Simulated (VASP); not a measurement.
# WS2 (Tungstenite) with PBE + D3(BJ): from relaxation to properties, part 2 of 9

How well does PBE + D3(BJ) reproduce what experiment finds for WS2 (Tungstenite)? The cell is relaxed first, and properties follow on it. The start is a cell from a database of measured crystal structures.

VASP 6.6.1, plane waves and PAW; the level of theory is named at each step.

So far, gap on the k-mesh (eV): step 2 (relaxing cell and atoms (PBE + D3(BJ))) 1.01. The relaxed cell has a = 3.149, c = 12.115 Å (conventional setting).

## (3) Second relaxation

Level of this step: PBE with D3(BJ); plane waves and PAW (W, S) (VASP).

The basis stayed that of the start cell while the cell moved. A rerun from the cell reached resets it; the error of the finite cutoff stays.

The input, INCAR:

```
SYSTEM = WS2
PREC = Accurate
ENCUT = 400
EDIFF = 1E-06
NELM = 100
ISMEAR = 0
SIGMA = 0.05
LREAL = .FALSE.
ALGO = Normal
GGA = PE
IVDW = 12
NBANDS = 24
LASPH = .TRUE.
LORBIT = 11
LWAVE = .FALSE.
LCHARG = .FALSE.
KPAR = 4
IBRION = 2
NSW = 60
ISIF = 3
EDIFFG = -0.01
```

The input, POSCAR:

```
WS2
1.0
    3.1486605179      0.0000000000      0.0000000000
   -1.5743302589      2.7268199963      0.0000000000
    0.0000000000      0.0000000000     12.1150909766
W S
2 4
Direct
    0.3333333333      0.6666666667      0.2500000000
    0.6666666667      0.3333333333      0.7500000000
    0.3333333333      0.6666666667      0.6200982082
    0.6666666667      0.3333333333      0.1200982082
    0.3333333333      0.6666666667      0.8799017918
    0.6666666667      0.3333333333      0.3799017918
```

The input, KPOINTS:

```
Automatic mesh
0
Gamma
7 7 2
0 0 0
```

Potentials, in the order of the species: W and S (PBE family, release 64).

Started as:

```console
mpirun -np 4 vasp_std
```

What it wrote:

```text
[... set-up lines as in an earlier step ...]
 entering main loop
       N       E                     dE             d eps       ncg     rms          rms(c)
DAV:   1     0.153918543590E+03    0.15392E+03   -0.14049E+04   768   0.108E+03
DAV:   2    -0.378040672617E+02   -0.19172E+03   -0.18425E+03  1056   0.255E+02
DAV:   3    -0.498604332444E+02   -0.12056E+02   -0.11979E+02  1064   0.641E+01
DAV:   4    -0.500705117505E+02   -0.21008E+00   -0.20977E+00   984   0.938E+00
DAV:   5    -0.500773984055E+02   -0.68867E-02   -0.68842E-02  1112   0.149E+00    0.404E+01
DAV:   6    -0.476994940734E+02    0.23779E+01   -0.10922E+01  1136   0.164E+01    0.184E+01
DAV:   7    -0.474167085625E+02    0.28279E+00   -0.35289E+00  1040   0.107E+01    0.920E+00
DAV:   8    -0.472839898627E+02    0.13272E+00   -0.48157E-01  1048   0.441E+00    0.134E+00
DAV:   9    -0.472796135689E+02    0.43763E-02   -0.65094E-02  1064   0.142E+00    0.575E-01
DAV:  10    -0.472779605930E+02    0.16530E-02   -0.15335E-02  1080   0.701E-01    0.334E-01
DAV:  11    -0.472779285912E+02    0.32002E-04   -0.15890E-03  1072   0.241E-01    0.115E-01
DAV:  12    -0.472779537202E+02   -0.25129E-04   -0.37135E-04  1040   0.119E-01    0.522E-02
DAV:  13    -0.472779599500E+02   -0.62298E-05   -0.21996E-05  1072   0.282E-02    0.132E-02
DAV:  14    -0.472779598900E+02    0.60046E-07   -0.27746E-06   912   0.908E-03
   1 F= -.49904123E+02 E0= -.49904123E+02  d E =-.499041E+02
 curvature:   0.00 expect dE= 0.000E+00 dE for cont linesearch  0.000E+00
 trial: gam= 0.00000 g(F)=  0.249E-05 g(S)=  0.150E-05 ort = 0.000E+00 (trialstep = 0.100E+01)
 search vector abs. value=  0.399E-05
 reached required accuracy - stopping structural energy minimisation
```

The job ended after 7.4 s (4 MPI ranks of Intel Xeon 6975P-C (Granite Rapids), shared host; peak memory 0.84 GiB).

From OUTCAR (step 3):

```text
  LATTYP: Found a hexagonal cell.
 ALAT       =     3.1486605179
 C/A-ratio  =     3.8476967929

 Found     16 irreducible k-points:

   ENCUT  =  400.0 eV  29.40 Ry    5.42 a.u.   5.13  5.13 19.76*2*pi/ulx,y,z

   NELECT =      36.0000    total number of electrons

 E-fermi :   6.9169

 k-point     1 :       0.0000    0.0000    0.0000
  band No.  band energies     occupation
    ...
     14       4.4893      2.00000
     15       4.4893      2.00000
     16       5.2922      2.00000
     17       5.3735      2.00000
     18       6.6762      2.00000
     19       8.9635      0.00000
     20       8.9654      0.00000
     21       8.9785      0.00000
     22       8.9788      0.00000
     23       8.9796      0.00000
    ...

 k-point     2 :       0.1429    0.0000    0.0000
  band No.  band energies     occupation
    ...
     14       4.0095      2.00000
     15       4.3941      2.00000
     16       5.3350      2.00000
     17       5.3841      2.00000
     18       5.9912      2.00000
     19       8.3884      0.00000
     20       8.6856      0.00000
     21       8.8053      0.00000
     22       8.9192      0.00000
     23       8.9756      0.00000
    ...

 Edisp (eV)   -2.62616

  Total       0.00485     0.00485     0.01181     0.00000     0.00000    -0.00000
  in kB       0.07470     0.07470     0.18197     0.00000     0.00000    -0.00000
  external pressure =        0.11 kB  Pullay stress =        0.00 kB

  energy-cutoff  :      400.00
  volume of cell :      104.02
      direct lattice vectors                 reciprocal lattice vectors
     3.148660518  0.000000000  0.000000000     0.317595369  0.183363772  0.000000000
    -1.574330259  2.726819996  0.000000000     0.000000000  0.366727544  0.000000000
     0.000000000  0.000000000 12.115090977     0.000000000  0.000000000  0.082541683

 POSITION                                       TOTAL-FORCE (eV/Angst)
 -----------------------------------------------------------------------------------
     -0.00000      1.81788      3.02877        -0.000000     -0.000000     -0.000000
      1.57433      0.90894      9.08632        -0.000000     -0.000000     -0.000000
     -0.00000      1.81788      7.51255         0.000000      0.000000      0.003589
      1.57433      0.90894      1.45500        -0.000000     -0.000000      0.003589
     -0.00000      1.81788     10.66009         0.000000      0.000000     -0.003589
      1.57433      0.90894      4.60254        -0.000000     -0.000000     -0.003589
 -----------------------------------------------------------------------------------
    total drift:                               -0.000000      0.000000     -0.000000

  FREE ENERGIE OF THE ION-ELECTRON SYSTEM (eV)
  ---------------------------------------------------
  free  energy   TOTEN  =       -49.9041228465 eV

  energy  without entropy=      -49.9041228465  energy(sigma->0) =      -49.90412285

[... 6 parts as in an earlier step ...]

[... 7 further parts left out ...]
```

Little changed from the start: no atom moved by 0.005 Å and no cell edge by 0.1 %.

Numbers from this step:

```yaml
fermi_energy: 6.917 eV
pressure: 0.01105 GPa
scf_cycles_over_all_ionic_steps: 14
```

It ends with a largest force of 0.004 eV/Å and a pressure of 0.01 GPa. The volume moved by under 0.01 %: the run met its threshold at the first step.

## (4) Single point with fields (PBE + D3(BJ))

A single point on the relaxed cell gives a clean self-consistent state, with density, ELF and potential written out.

INCAR: that of step 3 with these lines changed.

```diff
@@ -15,7 +15,5 @@
 LWAVE = .FALSE.
-LCHARG = .FALSE.
-KPAR = 4
-IBRION = 2
-NSW = 60
-ISIF = 3
-EDIFFG = -0.01
+LCHARG = .TRUE.
+ISIF = 2
+LELF = .TRUE.
+LVHAR = .TRUE.
```

POSCAR is that of step 3.

KPOINTS is that of step 3.

Started as:

```console
mpirun -np 4 vasp_std
```

What it wrote:

```text
[banner, memory and clock lines left out]
running    4 mpi-ranks, on    1 nodes
 distrk:  each k-point on    4 cores,    1 groups
 distr:  one band on    1 cores,    4 groups

 POSCAR found type information on POSCAR W S
 POSCAR found :  2 types and       6 ions
 LDA part: xc-table for (Slater+PW92), standard interpolation
 POSCAR, INCAR and KPOINTS ok, starting setup
 FFT: planning ... GRIDC
 FFT: planning ... GRID_SOFT
 FFT: planning ... GRID
 WAVECAR not read
 entering main loop
       N       E                     dE             d eps       ncg     rms          rms(c)
[... 1 cycle as in an earlier step ...]
DAV:   2    -0.378040672618E+02   -0.19172E+03   -0.18425E+03  1056   0.255E+02
[... 2 cycles as in an earlier step ...]
DAV:   5    -0.500773984056E+02   -0.68867E-02   -0.68842E-02  1112   0.149E+00    0.404E+01
DAV:   6    -0.476994940735E+02    0.23779E+01   -0.10922E+01  1136   0.164E+01    0.184E+01
[... 2 cycles as in an earlier step ...]
DAV:   9    -0.472796135690E+02    0.43763E-02   -0.65094E-02  1064   0.142E+00    0.575E-01
[... 1 cycle as in an earlier step ...]
DAV:  11    -0.472779285913E+02    0.32002E-04   -0.15890E-03  1072   0.241E-01    0.115E-01
[... 2 cycles as in an earlier step ...]
DAV:  14    -0.472779598901E+02    0.59990E-07   -0.27746E-06   912   0.908E-03
   1 F= -.49904123E+02 E0= -.49904123E+02  d E =-.248557E-13
```

Wall time 6.6 s (4 MPI ranks); peak memory 0.57 GiB.

Parts of OUTCAR (step 4):

```text
 Found     16 irreducible k-points:

   NELECT =      36.0000    total number of electrons

 E-fermi :   6.9169

 Edisp (eV)   -2.62616

 POSITION                                       TOTAL-FORCE (eV/Angst)
 -----------------------------------------------------------------------------------
     -0.00000      1.81788      3.02877         0.000000     -0.000000      0.000000
      1.57433      0.90894      9.08632        -0.000000      0.000000      0.000000
     -0.00000      1.81788      7.51255        -0.000000     -0.000000      0.003589
      1.57433      0.90894      1.45500         0.000000      0.000000      0.003589
     -0.00000      1.81788     10.66009        -0.000000      0.000000     -0.003589
      1.57433      0.90894      4.60254         0.000000      0.000000     -0.003589
 -----------------------------------------------------------------------------------
    total drift:                               -0.000000      0.000000     -0.000000

  FREE ENERGIE OF THE ION-ELECTRON SYSTEM (eV)
  ---------------------------------------------------
  free  energy   TOTEN  =       -49.9041228466 eV

  energy  without entropy=      -49.9041228466  energy(sigma->0) =      -49.90412285

[... 18 parts as in an earlier step ...]
```

Numbers from this step:

- SCF cycles: 14

Valence electrons inside each PAW sphere by angular momentum. Sphere charges, by row:

```csv
atom,s (e),p (e),d (e),tot (e)
W1,0.571,0.723,4.276,5.57
W2,0.571,0.723,4.276,5.57
S3,1.362,2.363,0,3.725
S4,1.362,2.363,0,3.725
S5,1.362,2.363,0,3.725
S6,1.362,2.363,0,3.725
```

Electrostatic potential energy in the ac plane at fractional y = 0.333, with atoms of W and S within 0.2 Å of it. With pseudopotentials it is smooth inside the atoms' cores, unlike the true potential.

Ten even steps from '_' (-79 eV) to '@' (4 eV), each cell a mean:
```
@@@@@@@@@@@@@@@@@@@@@@@@@@@@@@@@
@@@@@@@@@@@@@@@@@@@@@@@@@@@@@@@@
@@%%%%%%%%@@@@@@@@@@@@@@@@@@@@@@
@@@@%%%%%%@@@@@@%%%%%%%%%%%%@@@@
%%@@@@@@@@%%%%####********####%%
%%@@@@@@@@%%####**++++++++****##
%%@@@@@@@@%%%%##****++++++**####
@@@@@@@@@@@@%%%%%%##########%%%%
@@%%%%%%%%@@@@@@@@@@@@@@@@@@@@@@
@@@@%%%%%%@@@@@@@@@@@@@@@@@@@@@@
@@@@@@@@@@@@@@@@@@@@@@@@@@@@@@@@
@@@@@@@@@@@@@@@@@@@@@@@@@@@@@@@@
@@@@@@@@@@@@@@@@@@@@@@@@@@@@@@@@
@@@@@@@@@@@@@@%%**==----==**%%@@
@@@@@@@@@@@@%%**::__________==%%
@@@@@@@@@@@@%%##==::..__..--**%%
%%%%%%%%%%%%%%%%%%%%####%%%%%%%%
%%%%######%%%%%%@@@@@@@@@@@@@@%%
%%%%%%##%%%%%%%%@@@@@@@@@@@@@@%%
@@@@%%%%%%@@%%%%##**++++++##%%%%
@@@@@@@@@@@@%%**::________..++%%
@@@@@@@@@@@@%%**--________::++%%
@@@@@@@@@@@@@@@@%%##****##%%@@@@
@@@@@@@@@@@@@@@@@@@@@@@@@@@@@@@@
```
Columns run along a (3.1 Å; values clipped at the 3rd and 97th percentile), rows up along c (12.1 Å). Atoms in or near the plane, at fractional coordinates: W at (0.67, 0.75), S at (0.67, 0.12), S at (0.67, 0.38).

Valence density in the ac plane at fractional y = 0.333, with atoms of W and S within 0.2 Å of it. It is the smooth field of the valence electrons, not physical close to the nuclei.

Ten even steps from '_' (0.0 e/Å³) to '@' (1.1 e/Å³), each cell a mean:
```
________________________________
..::::::::....________________..
--========--::::....____......::
--========----::::::::::::::::--
--::::::::::----====++++====----
::::::::::::--==++++******++==--
::::::::::::--====++****++++==--
--------------------====--------
--====++====--::::........::::--
::--====----::....__________....
............____________________
________________________________
______________....::----::::..__
..________..::==##%%@@@@@@##++--
--........::++%%@@##::..++@@@@**
--::....::--++##@@@@##**%%@@%%++
--::::::::::--==++++****++++==--
::----------::::::::::::::::::::
::::::::::::::::------------::::
--::....::::==++##%%%%%%%%##**==
--::......--++%%@@##--::**@@@@**
::..____..::==##@@%%**++##@@%%++
..__________..--==**####**++--::
__________________..........____
```
Columns run along a (3.1 Å), rows up along c (12.1 Å). Atoms in or near the plane, at fractional coordinates: W at (0.67, 0.75), S at (0.67, 0.12), S at (0.67, 0.38).

ELF in the ac plane at fractional y = 0.333, with atoms of W and S within 0.2 Å of it. It is the smooth field of the valence electrons, not physical close to the nuclei.

Ten even steps from '0' (0.00) to '9' (0.94), each cell a mean:
```
2344321000000001
6778765310000124
7888876532112246
7777776532222346
4555543211111123
2334322100000001
2344322100000012
5666654322212234
7777776542222346
7888876421111235
5677653210000013
0112110011221100
2000013578998864
6200258999999998
7421368886546888
7422368887556888
4211235676666765
2222222222222222
2211123344444433
5311246787777887
7422368886435788
7411368988777898
4100136899999997
0000001346676532
```
Columns run along a (3.1 Å), rows up along c (12.1 Å). Atoms in or near the plane, at fractional coordinates: W at (0.67, 0.75), S at (0.67, 0.12), S at (0.67, 0.38).

In this run the pressure is 0.01 GPa, small enough to go on.

(Part 2 of 9 ends here.)

[Lines on the potential files, build, host, timing and source positions are cut from VASP's logs without a mark.]

[Logs are printed without paths, hosts, clocks, repeated set-up lines and the standing remarks that a program may print on its own settings, such as how far it seeks lower states.]

[Hosts, paths, dates, database ids (printed as entryN), source tags and the programs' standing remarks are cut or masked in the printed files.]

[A measured line is paired with the nearest computed mode of its activity, which favours agreement.]

[In band tables of VASP the shares of atoms and orbitals are scaled to a sum of 1 inside the atoms' spheres.]
